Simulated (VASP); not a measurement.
Here is a VASP 6.6.1 calculation.

The input INCAR:

```
PREC = Accurate ; ENCUT = 520
EDIFF = 1E-7 ; ISMEAR = 0
SIGMA = 0.1 ; LREAL = F
LASPH = T ; NELM = 80
ALGO = Normal ; ISIF = 2
LWAVE = F ; LCHARG = T
GGA = PE ; LELF = T
LVHAR = T
```

Contents of KPOINTS:

```
regular mesh
0
Gamma
  8 8 8
```

The input POSCAR:

```
LiPb
1.0
    3.5220000000      0.0000000000      0.0000000000
    0.0000000000      3.5220000000      0.0000000000
    0.0000000000      0.0000000000      3.5220000000
Pb Li
1 1
Direct
    0.0000000000      0.0000000000      0.0000000000
    0.5000000000      0.5000000000      0.5000000000
```

Potentials or basis: VASP PAW PBE potentials, release 54 (Pb_d, Li_sv).

The run is started by

```bash
$ cat potpaw_PBE.54/Pb_d/POTCAR potpaw_PBE.54/Li_sv/POTCAR > POTCAR
$ mpirun -np 1 vasp_std > vasp.out
```

(1) Estimate the band gap on the k mesh.

Results:

(1) none (metal or under the smearing width).

Run time: the PBE single point behind this (2 atoms in its input) took 7.3 s (wall time) on one MPI rank of Intel Xeon 6975P-C (Granite Rapids). The host was shared with other jobs, which can slow a run.
